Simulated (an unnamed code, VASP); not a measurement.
# Cross-check of GaN between VASP and the unnamed code

One calculation is typed for both programs; each brings its own data sets. How far apart do they land? The cell is taken from a series of runs on this material, whose earlier steps may have relaxed, scaled, displaced or heated it; both programs get it as it stands.

Method: plane waves, with VASP 6.6.1 beside it; PBE, in the unnamed code.

### Step 1. The starting structure

The structure is trigonal, space group R3m (No. 160). The conventional cell has a = 3.152 Å, b = 3.152 Å, c = 7.946 Å, α = 90.00°, β = 90.00°, γ = 120.00°. Nearest to N lie 4 Ga at 1.94 to 1.96 Å. Ga has 4 N at 1.94 to 1.96 Å nearest. Farther neighbours and most contacts between anions are not listed.

Coordinates:

```cif
data_structure
_symmetry_space_group_name_H-M 'P 1'
_symmetry_Int_Tables_number 1
_cell_length_a 3.2136
_cell_length_b 3.2136
_cell_length_c 3.2136
_cell_angle_alpha 58.740
_cell_angle_beta 58.740
_cell_angle_gamma 58.740
_cell_volume 22.79
loop_
_atom_site_label
_atom_site_type_symbol
_atom_site_fract_x
_atom_site_fract_y
_atom_site_fract_z
_atom_site_occupancy
N1 N 0.24857 0.24857 0.24857 1
Ga2 Ga 0.00143 0.00143 0.00143 1
```

### Step 2. The unnamed code: zone-centre phonons, PBE

The unnamed code runs on its PAW soft_1 files.

Second derivatives magnify differences that forces hide, and they need a tight electronic threshold.

The input, input.yaml:

```yaml
crystal:
  lattice:
    - [0.0432218263, 2.2721476541, 2.2721476541]
    - [2.2721476541, 0.0432218263, 2.2721476541]
    - [2.2721476541, 2.2721476541, 0.0432218263]
  atoms:
    - { symbol: "N", position: [0.2485738883, 0.2485738883, 0.2485738883] }
    - { symbol: Ga, position: [0.0014261117, 0.0014261117, 0.0014261117] }
kpoints:
  mp_grid: { grid: [16, 16, 16] }
hamiltonian:
  xc: pbe
  pseudopotentials: { kind: paw, paw: { folder: soft_1 } }
scf:
  occupations: { method: fixed }
output:
  eigenvalues: true
phonons:
  method: dfpt
  dielectric: true
  rigid_motions: translations
```

Command:

```console
$ dft run input.yaml --threads 4 --pin off --max-ram 10240MiB --backend cpu --events-out ev --progress --plain --runs-dir out
```

Numbers of over 12 decimals in the logs are rounded to 6 here.

Output:

```text
Engine: dft, aarch64-unknown-linux-gnu
Pseudopotentials: kind: paw
Pseudopotential: N, paw, valence charge 5, recommended cutoff 420 eV (normal), soft_1/N.paw
Pseudopotential: Ga, paw, valence charge 13, recommended cutoff 420 eV (normal), soft_1/Ga.paw
Functional definition: PBE
  parameter kappa = 0.804
  parameter beta = 0.066725
  exchange = pbe_x(kappa = kappa, mu = beta*pi^2/3)
  correlation = pbe_c(beta = beta)
Crystal: 2 atoms, lattice volume = 22.791 Å³
Basis set: ecut = 420 eV, 435 PW (Γ), exchange–correlation on 48×48×48 points (8 copies of the dense FFT grid, shifted against one another)
Bands: 13, of which v1, the nominal top of the filled ones, is band 9 counted from 1 (8 counted from 0)
Symmetry: 6 space group operations
k-points: 1098 of 4096 (irreducible under 2 space group operations, time reversal used)
Non-local potential: N, projectors of the file, l = 0: 2, l = 1: 2, l = 2: 1
Non-local potential: Ga, projectors of the file, l = 0: 2, l = 1: 2, l = 2: 3, l = 3: 1
PAW form: soft (Blöchl's): semilocal exchange-correlation on the pseudo side does not see the compensation charge
PAW one-centre angular grid: N, 110 points (default); XC on 64 Gauss nodes
PAW one-centre angular grid: Ga, 590 points (default); XC on 64 Gauss nodes
Initial density: superposition of atomic densities (chi_scale 0.1, normalization cell, long waves kept (reshape's long-wave potential 0.00 eV rms))
Initial wavefunctions: pseudopotential atomic-orbital guess
Functional: x = pbe(κ = 0.804, μ = 0.219515), c = pbe(β = 0.066725)
SCF iter   1: F=—  HF=-4168.572559 eV  |F-HF|=—  |Δ(HF+E_count)|=         —  Δρ=1.12e-1  dr2=2.53e0  ethr=3.10e-3  ⟨swp⟩=4.0  Hψ=63164  notcnv=0  defer=1633
preconditioner: auto → none  [insulator: Δε(μ)=2.523 eV  Ē_g=19.134 eV  n_scr=8 (ndim 8)  ℏωp=33.0 eV  f_vac=0.000  ε∞_Penn≈4.0]
SCF iter   2: F=—  HF=-4168.016402 eV  |F-HF|=—  |Δ(HF+E_count)|=   5.56e-1  Δρ=6.16e-2  dr2=5.34e-1  ethr=3.10e-3  ⟨swp⟩=2.2  Hψ=36820  notcnv=0  defer=361
SCF iter   3: F=—  HF=-4167.892933 eV  |F-HF|=—  |Δ(HF+E_count)|=   1.23e-1  Δρ=2.03e-2  dr2=4.59e-2  ethr=2.96e-3  ⟨swp⟩=2.0  Hψ=20175  notcnv=0  defer=2194
SCF iter   4: F=—  HF=-4167.890932 eV  |F-HF|=—  |Δ(HF+E_count)|=   2.00e-3  Δρ=8.19e-3  dr2=6.82e-3  ethr=2.55e-4  ⟨swp⟩=2.0  Hψ=28564  notcnv=0  defer=2196
SCF iter   5: F=—  HF=-4167.887871 eV  |F-HF|=—  |Δ(HF+E_count)|=   3.06e-3  Δρ=8.42e-4  dr2=7.00e-5  ethr=3.79e-5  ⟨swp⟩=2.0  Hψ=25930  notcnv=0  defer=2196
SCF iter   6: F=—  HF=-4167.887901 eV  |F-HF|=—  |Δ(HF+E_count)|=   3.07e-5  Δρ=2.28e-4  dr2=6.10e-6  ethr=3.89e-7  ⟨swp⟩=2.0  Hψ=26141  notcnv=0  defer=2196
SCF iter   7: F=—  HF=-4167.887902 eV  |F-HF|=—  |Δ(HF+E_count)|=   1.94e-7  Δρ=2.38e-5  dr2=6.04e-8  ethr=3.39e-8  ⟨swp⟩=2.5  Hψ=22866  notcnv=0  defer=2
SCF iter   8: F=—  HF=-4167.887901 eV  |F-HF|=—  |Δ(HF+E_count)|=   2.53e-7  Δρ=1.88e-6  dr2=6.41e-10  ethr=3.36e-10  ⟨swp⟩=2.0  Hψ=24091  notcnv=0
SCF iter   9: F=-4167.887901 eV  HF=-4167.887901 eV  |F-HF|=7.28e-12  |Δ(HF+E_count)|=  1.86e-10  Δρ=2.58e-7  dr2=1.38e-11  ethr=1.00e-12  ⟨swp⟩=6.5  Hψ=70750  notcnv=0
SCF 1 converged in 9 iterations: F = -4167.887901 eV  dr2 = 1.38e-11
  greatest PAW one-centre occupation: 0.995 electrons in one spin orbital (limit 2), on the Ga atom at site 1 (counted from 0), in its partial waves of l = 2
NSCF: frozen V_eff on 5 k-points
DFPT response loops at Γ: preconditioner auto → none (the input reference at scf.mixing.eps_inf says where Resta's filter doesn't serve); β = 0.50; Broyden in place of MSR1
── the response to a field inside a basis, on 16×16×16 k-points: an SCF that follows is theirs, and a resumed run solves both again ──
Bands: 10, of which v1, the nominal top of the filled ones, is band 9 counted from 1 (8 counted from 0)
k-points: 408 of 4096 (time reversal used)
Initial density: handed on by an earlier stage of this run
Initial wavefunctions: pseudopotential atomic-orbital guess (no wavefunctions were taken with the density)
Eigensolver: Dense (408 Hₖ)
SCF iter   1: F=—  HF=-4167.889091 eV  |F-HF|=—  |Δ(HF+E_count)|=         —  Δρ=4.27e-4  dr2=1.15e-5  ethr=1.00e-1
preconditioner: auto → none  [insulator: Δε(μ)=1.797 eV  Ē_g=15.247 eV  n_scr=8 (ndim 8)  ℏωp=33.0 eV  f_vac=0.001  ε∞_Penn≈5.7]
SCF iter   2: F=—  HF=-4167.889093 eV  |F-HF|=—  |Δ(HF+E_count)|=   2.32e-6  Δρ=2.84e-4  dr2=6.70e-6  ethr=6.39e-8
SCF iter   3: F=—  HF=-4167.889097 eV  |F-HF|=—  |Δ(HF+E_count)|=   3.22e-6  Δρ=9.60e-5  dr2=2.07e-6  ethr=3.72e-8
SCF iter   4: F=-4167.889095 eV  HF=-4167.889095 eV  |F-HF|=3.26e-8  |Δ(HF+E_count)|=   1.36e-6  Δρ=1.87e-5  dr2=5.68e-8  ethr=1.15e-8
SCF 1 converged in 4 iterations: F = -4167.889095 eV  dr2 = 5.68e-8
DFPT response loops at Γ: mixed as the last ones told, above
SCF converged after 9 iterations
Free energy (F): -4167.887901 eV
Harris-Foulkes:  -4167.887901 eV  (|F-HF|=7.28e-12)
Internal energy: -4167.887901 eV  (E = F + TS)
E sigma→0 (E₀):  -4167.887901 eV
Fermi energy:    9.770122 eV
--- Per-component energies (eV) ---
  E_band       = -4.793586
  E_kinetic    = 241.004203
  E_local      = -1411.029453  (includes V_loc(G=0)·N_el)
  E_nonlocal   = -54.730641
  E_hartree    = 893.480276
  E_xc         = -122.410720
  E_vxc        = -131.060471  (∫ρ·V_xc dr)
  E_paw        = -2124.511685  (= ΣΔE_a)
  E_vpaw       = -435.938527  (= ΣTr[D̂ρ^β])
  E_aug_tail   = 0.000747  (compensation charges beyond the density's cutoff)
  E_ewald      = -1589.690629
  E_smearing   = -0.000000  (= −TS)
  E_closure    = 0.000000  (closes the sum)
  Σ components = -4167.887901   (vs F -4167.887901, Δ=0.00e0)
--- Band table (eV; the first three rows and the last of 1098) ---
  k-point 0: bands = [... 5 lower, -3.4677, 9.5702, 9.7701, 9.7701, 11.4252, 19.6503, 20.2682, 20.2682]
  k-point 1: bands = [... 5 lower, -3.4683, 9.2192, 9.5587, 9.7254, 11.8479, 19.6940, 20.0668, 20.3292]
  k-point 2: bands = [... 5 lower, -3.4693, 8.2269, 9.4293, 9.6019, 12.5604, 19.4209, 20.0131, 20.4715]
  k-point 1097: bands = [... 5 lower, -2.3119, 2.5278, 8.8622, 8.8622, 14.6363, 18.3259, 20.3998, 20.3998]
--- Phonons (Γ-DFPT): 2 representative perturbations + reference, on 1098 of 4096 k-points (Σ response iterations 6) ---
  k mesh reduced under 2 symmetry operations, with k and −k counted as one. Each operation leaves every solved perturbation unchanged. A smaller set is not considered because the run solves the response to a homogeneous field
  ASR residual: 1.631e-4 → 0.000e0 eV/Å²; symmetrization residual: 1.489e-6 eV/Å²
  ASR residual per site (eV/Å²): 1.63e-4 1.01e-5
  Γ frequencies (cm⁻¹): 0.00 0.00 0.00 530.43 545.48 545.48
  ε∞ (high-frequency dielectric tensor):
        5.955945     0.074248     0.074248
        0.074248     5.955945     0.074248
        0.074248     0.074248     5.955945
  ε⁰ (static dielectric tensor: ions relaxed, cell fixed):
       10.478442     0.228393     0.228393
        0.228393    10.478442     0.228393
        0.228393     0.228393    10.478442
  ε⁰ − ε∞ (ionic part):
        4.522497     0.154145     0.154145
        0.154145     4.522497     0.154145
        0.154145     0.154145     4.522497
  softest optical mode at Γ: 530.43 cm⁻¹; the repairs (sum rule, projections) moved no ω² at Γ by more than (1.86 cm⁻¹)²
  Born effective charges Z* (e; rows j = field, columns β = displacement):
    site 0:
        -2.66986   -0.01996   -0.01996
        -0.01996   -2.66986   -0.01996
        -0.01996   -0.01996   -2.66986
    site 1:
         2.66986    0.01996    0.01996
         0.01996    2.66986    0.01996
         0.01996    0.01996    2.66986
  Z* charge neutrality: 2.773e-4 e pre-enforcement
  solved inside a basis spanned on kpoints, on 16×16×16 k-points, its susceptibility summed on 20×20×20: ε∞ is read to err by 1.7e-2, Z* by 1.4e-2 e (field_mesh: kpoints solves on kpoints); Z* is corrected for what the basis lacks
  optical modes at Γ without the LO–TO term, one row a degenerate level:
      ω (cm⁻¹)  modes    IR ((D/Å)²/amu)
        530.43      1            14.5241
        545.48      2            27.7787
  optical modes at Γ + LO–TO along q̂ = [1.0000, 0.0000, 0.0000]:
      ω (cm⁻¹)  modes    IR ((D/Å)²/amu)
        535.40      1            14.3263
        545.48      1            13.8893
        716.80      1            14.0871
  optical modes at Γ + LO–TO along q̂ = [0.0000, 1.0000, 0.0000]:
      ω (cm⁻¹)  modes    IR ((D/Å)²/amu)
        535.40      1            14.3263
        545.48      1            13.8893
        716.80      1            14.0871
  optical modes at Γ + LO–TO along q̂ = [0.0000, 0.0000, 1.0000]:
      ω (cm⁻¹)  modes    IR ((D/Å)²/amu)
        535.40      1            14.3263
        545.48      1            13.8893
        716.80      1            14.0871
```

The job ended after 51 s (4 threads of Arm Neoverse V2, shared host; peak memory 1.4 GiB).

The column dr2 measures how far the density is from self-consistency, as an energy; F and HF (Harris–Foulkes) agree once it is small.

(Continued in part 2 of 2.)

[Lines on the potential files, build, host, timing and source positions are cut from VASP's logs without a mark.]

[Logs are printed without paths, hosts, clocks, repeated set-up lines and the standing remarks that a program may print on its own settings, such as how far it seeks lower states.]

[Hosts, paths, dates, database ids (printed as entryN), source tags and the programs' standing remarks are cut or masked in the printed files.]

[VASP runs that did not converge can be left out without a line of their own.]
